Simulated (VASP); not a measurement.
# Be2Ag (Fd-3m) in VASP: single point with r2SCAN

Aim: the single point of Be2Ag with r2SCAN.

Everything below comes from runs of VASP 6.6.1. Logs are shortened: lines on timing, memory, paths and dates and some standing lists are left out, and cuts for length are marked.

### 1 The cell of the first run

It takes space group Fd-3m (No. 227, cubic). Conventional cell: a = 6.314 Å, b = 6.314 Å, c = 6.314 Å, α = 90.00°, β = 90.00°, γ = 90.00°. Within 3.5 Å of Ag (site symmetry -43m) lie 12 Be at 2.62 Å and 4 Ag at 2.73 Å. Be (site symmetry -3m) has 6 Be at 2.23 Å and 6 Ag at 2.62 Å within 3.0 Å.

### 2 Single point, r2SCAN

POSCAR reads:

```
Be2Ag
1.0
    0.0000000000      3.1567820000      3.1567820000
    3.1567820000      0.0000000000      3.1567820000
    3.1567820000      3.1567820000      0.0000000000
Ag Be
2 4
Direct
    0.0000000000      0.0000000000      0.0000000000
    0.2500000000      0.2500000000      0.2500000000
    0.6250000000      0.6250000000      0.6250000000
    0.1250000000      0.6250000000      0.6250000000
    0.6250000000      0.6250000000      0.1250000000
    0.6250000000      0.1250000000      0.6250000000
```

INCAR.step1 reads:

```
ALGO = Normal ; EDIFF = 1E-4
ENCUT = 520 ; GGA = PE
ISMEAR = -1 ; LASPH = True
LCHARG = False ; LREAL = False
LWAVE = True ; NBANDS = 24
NELM = 60 ; PREC = Accurate
SIGMA = 0.1
```

INCAR.step2 reads:

```
ALGO = Normal ; EDIFF = 1E-6
ENCUT = 520 ; ISIF = 2
ISMEAR = -1 ; ISTART = 1
LASPH = True ; LCHARG = False
LMIXTAU = True ; LREAL = False
LWAVE = False ; METAGGA = R2SCAN
NBANDS = 24 ; NELM = 60
PREC = Accurate ; SIGMA = 0.1
```

KPOINTS reads:

```
k-points
0
Gamma
  9 9 9
```

Potentials or basis: VASP PAW PBE potentials, release 64 (Ag, Be).

Run with:

```sh
> cat potpaw_PBE.64/Ag/POTCAR potpaw_PBE.64/Be/POTCAR > POTCAR
> cp INCAR.step1 INCAR
> mpirun -np 1 vasp_std > vasp.out
> cp INCAR.step2 INCAR
> mpirun -np 1 vasp_std > vasp.out
```

OUTCAR:

```text
EDIFF = 1E-6
   ENCUT = 520
   ISIF = 2
   ISMEAR = -1
   ISTART = 1
   LASPH = True
   LREAL = False
   METAGGA = R2SCAN
   NELM = 60
   PREC = Accurate

 ion  position               nearest neighbor table
   1  0.000  0.000  0.000-   3 2.62   5 2.62   6 2.62   3 2.62   4 2.62   5 2.62   3 2.62   4 2.62
                             6 2.62   4 2.62   5 2.62   6 2.62   2 2.73   2 2.73   2 2.73   2 2.73
   2  0.250  0.250  0.250-   4 2.62   5 2.62   6 2.62   3 2.62   4 2.62   6 2.62   3 2.62   4 2.62
                             5 2.62   3 2.62   5 2.62   6 2.62   1 2.73   1 2.73   1 2.73   1 2.73
   3  0.625  0.625  0.625-   4 2.23   5 2.23   6 2.23   5 2.23   6 2.23   4 2.23   1 2.62   2 2.62
                             1 2.62   2 2.62   1 2.62   2 2.62
   4  0.125  0.625  0.625-   3 2.23   5 2.23   6 2.23   3 2.23   5 2.23   6 2.23   2 2.62   1 2.62
                             1 2.62   2 2.62   2 2.62   1 2.62
   5  0.625  0.625  0.125-   3 2.23   3 2.23   4 2.23   6 2.23   6 2.23   4 2.23   1 2.62   2 2.62
                             1 2.62   2 2.62   1 2.62   2 2.62
   6  0.625  0.125  0.625-   3 2.23   5 2.23   3 2.23   4 2.23   5 2.23   4 2.23   2 2.62   1 2.62
                             2 2.62   2 2.62   1 2.62   1 2.62

  LATTYP: Found a face centered cubic cell.
 ALAT       =     6.3135640000

  Lattice vectors:

 A1 = (   0.0000000000,   3.1567820000,   3.1567820000)
 A2 = (   3.1567820000,   0.0000000000,   3.1567820000)
 A3 = (   3.1567820000,   3.1567820000,   0.0000000000)

Analysis of symmetry for initial positions (statically):
=====================================================================
 Subroutine PRICEL returns:
 Original cell was already a primitive cell.

 Routine SETGRP: Setting up the symmetry group for a
 face centered cubic supercell.

 Subroutine GETGRP returns: Found 48 space group operations
 (whereof 24 operations were pure point group operations)
 out of a pool of 48 trial point group operations.

The static configuration has the point symmetry T_d .
 The point group associated with its full space group is O_h .

Analysis of symmetry for dynamics (positions and initial velocities):
=====================================================================
 Subroutine PRICEL returns:
 Original cell was already a primitive cell.

 Routine SETGRP: Setting up the symmetry group for a
 face centered cubic supercell.

 Subroutine GETGRP returns: Found 48 space group operations
 (whereof 24 operations were pure point group operations)
 out of a pool of 48 trial point group operations.

The dynamic configuration has the point symmetry T_d .
 The point group associated with its full space group is O_h .

[... 112 lines left out ...]
   ISIF   =      2    stress and relaxation
   ISYM   =      2    0-nonsym 1-usesym 2-fastsym
   POTIM  = 0.5000    time-step for ionic-motion
   TEBEG  =    0.0;   TEEND  =   0.0 temperature during run
   PSTRESS=    0.0 pullay stress
   NELECT =      30.0000    total number of electrons
   NUPDOWN=      -1.0000    fix difference up-down
   EMIN   =  10.00;   EMAX   =-10.00  energy-range for DOS
   EFERMI =   0.00;   METHOD = LEGACY
   ISMEAR =    -1;   SIGMA  =   0.10  broadening in eV -4-tet -1-fermi 0-gaus
   EFERMI_NEDOS =   21; number of points for ismear=-14 and -15
   IALGO  =     38    algorithm
   IMIX   =      4    mixing-type and parameters
     AMIX     =   0.40;   BMIX     =  1.00
     AMIX_MAG =   1.60;   BMIX_MAG =  1.00
  volume/ion in A,a.u.               =      10.49        70.76
  Fermi-wavevector in a.u.,A,eV,Ry     =   1.278971  2.416905 22.255955  1.635767
  Thomas-Fermi vector in A             =   2.411483
   LORBIT       =      0    0 simple, 1 ext, 2 COOP (PROOUT), +10 PAW based schemes
   METAGGA = R2SCAN    functional components
   LHFCALC =     F    Hartree Fock is set to
   AEXX    =    0.0000 exact exchange contribution
   IVDW    =     0    specifies the selected vdW correction
   LEPSILON=     F    determine dielectric tensor
   LRPA    =     F    only Hartree local field effects (RPA)
 non-spin polarized calculation
  energy-cutoff  :      520.00
  volume of cell :       62.92
 maximum number of plane-waves:      1719
 NGX is ok and might be reduce to    36
   NGX = 17   NGY = 17   NGZ = 17

 number of electron      30.0000005 magnetization

 Free energy of the ion-electron system (eV)
  ---------------------------------------------------
  ext. energy  EPLUGINS =         0.00000000
  ---------------------------------------------------
  free energy    TOTEN  =       -59.91571319 eV

  energy without entropy =      -59.89019496  energy(sigma->0) =      -59.90295408

 E-fermi :   8.5519     XC(G=0): -12.6237

 val. band max:        8.5425435053   @ k =   0.4444   0.3333   0.1111
 cond. band min:       8.6602147219   @ k =   0.1111   0.1111   0.0000
 fundamental gap:      0.1176712167
 Fermi energy:         8.5519008986

 k-point     1 :       0.0000    0.0000    0.0000
  band No.  band energies     occupation
      1      -2.3391      2.00000
      2       1.2782      2.00000
      3       1.2782      2.00000
      4       1.8499      2.00000
      5       1.8499      2.00000
      6       1.8499      2.00000
[... 637 lines left out ...]
     23      19.0243      0.00000
     24      20.0403      0.00000

 [... further k-points ...]

------------------------ aborting loop because EDIFF is reached ----------------------------------------

  FORCE on cell =-STRESS in cart. coord.  units (eV):
  Direction    XX          YY          ZZ          XY          YZ          ZX
  --------------------------------------------------------------------------------------
  -------------------------------------------------------------------------------------
  Total        1.8819766      1.8819766      1.8819766     -0.0000000     -0.0000000      0.0000000
  in kB       47.9248807     47.9248807     47.9248807     -0.0000000     -0.0000000      0.0000000
  external PRESSURE =      47.9248807 kB  Pullay stress =       0.0000000 kB

 VOLUME and BASIS-vectors are now :
 -----------------------------------------------------------------------------
  energy-cutoff  :      520.00
  volume of cell :       62.92
      direct lattice vectors                 reciprocal lattice vectors
     0.000000000  3.156782000  3.156782000    -0.158389144  0.158389144  0.158389144
     3.156782000  0.000000000  3.156782000     0.158389144 -0.158389144  0.158389144
     3.156782000  3.156782000  0.000000000     0.158389144  0.158389144 -0.158389144

 POSITION                                       TOTAL-FORCE (eV/Angst)
 -----------------------------------------------------------------------------------
      0.00000      0.00000      0.00000        -0.000000     -0.000000     -0.000000
      1.57839      1.57839      1.57839         0.000000      0.000000      0.000000
      3.94598      3.94598      3.94598        -0.000000      0.000000     -0.000000
      3.94598      2.36759      2.36759        -0.000000      0.000000     -0.000000
      2.36759      2.36759      3.94598        -0.000000      0.000000     -0.000000
      2.36759      3.94598      2.36759        -0.000000     -0.000000     -0.000000
 -----------------------------------------------------------------------------------
    total drift:                                0.000000     -0.000000     -0.000000

  FREE ENERGIE OF THE ION-ELECTRON SYSTEM (eV)
  ---------------------------------------------------
  free  energy   TOTEN  =       -59.9157131907 eV

  energy  without entropy=      -59.8901949598  energy(sigma->0) =      -59.90295408
```

OUTCAR.step1:

```text
EDIFF = 1E-4
   ENCUT = 520
   GGA = PE
   ISMEAR = -1
   LASPH = True
   LREAL = False
[... 891 lines left out ...]
      3.94598      2.36759      2.36759         0.000000      0.000000     -0.000000
      2.36759      2.36759      3.94598         0.000000      0.000000     -0.000000
      2.36759      3.94598      2.36759         0.000000      0.000000     -0.000000
 -----------------------------------------------------------------------------------
    total drift:                                0.000000     -0.000000     -0.000000

  FREE ENERGIE OF THE ION-ELECTRON SYSTEM (eV)
  ---------------------------------------------------
  free  energy   TOTEN  =       -20.3487863536 eV

  energy  without entropy=      -20.3214356473  energy(sigma->0) =      -20.33511100
```

OSZICAR.step1:

```text
N       E                     dE             d eps       ncg     rms          rms(c)
DAV:   1     0.139606074627E+03    0.13961E+03   -0.13902E+04  1696   0.116E+03
DAV:   2    -0.211165205439E+02   -0.16072E+03   -0.15065E+03  1904   0.258E+02
DAV:   3    -0.252823899302E+02   -0.41659E+01   -0.41233E+01  2192   0.447E+01
DAV:   4    -0.253140527010E+02   -0.31663E-01   -0.31653E-01  1768   0.457E+00
DAV:   5    -0.253144644753E+02   -0.41177E-03   -0.41177E-03  2208   0.490E-01    0.153E+01
DAV:   6    -0.208173928552E+02    0.44971E+01   -0.19957E+01  1888   0.502E+01    0.123E+01
DAV:   7    -0.204076393742E+02    0.40975E+00   -0.23816E+00  1792   0.152E+01    0.434E+00
DAV:   8    -0.203600188272E+02    0.47621E-01   -0.13264E-01  2016   0.308E+00    0.118E+00
DAV:   9    -0.203489453867E+02    0.11073E-01   -0.14332E-02  1888   0.149E+00    0.717E-02
DAV:  10    -0.203489175509E+02    0.27836E-04   -0.11198E-03  1968   0.212E-01    0.101E-01
DAV:  11    -0.203487854773E+02    0.13207E-03   -0.15831E-04  1496   0.147E-01    0.135E-02
DAV:  12    -0.203487863536E+02   -0.87634E-06   -0.24762E-05   984   0.315E-02
   1 F= -.20348786E+02 E0= -.20335111E+02  d E =-.273507E-01
```

Wall time 3.1 min (1 thread of AMD EPYC 7R13 (Zen 3), shared host); peak memory 0.21 GiB.

What came out:

* Free energy: -59.9157 eV
* Pressure: 4.8 GPa
* Band gap on the k mesh: zero (bands 15 and 16 overlap by 2.21 eV)

Caveat: the cell stands under pressure; the PAW data sets were made with another functional, which shifts forces and pressure a little.
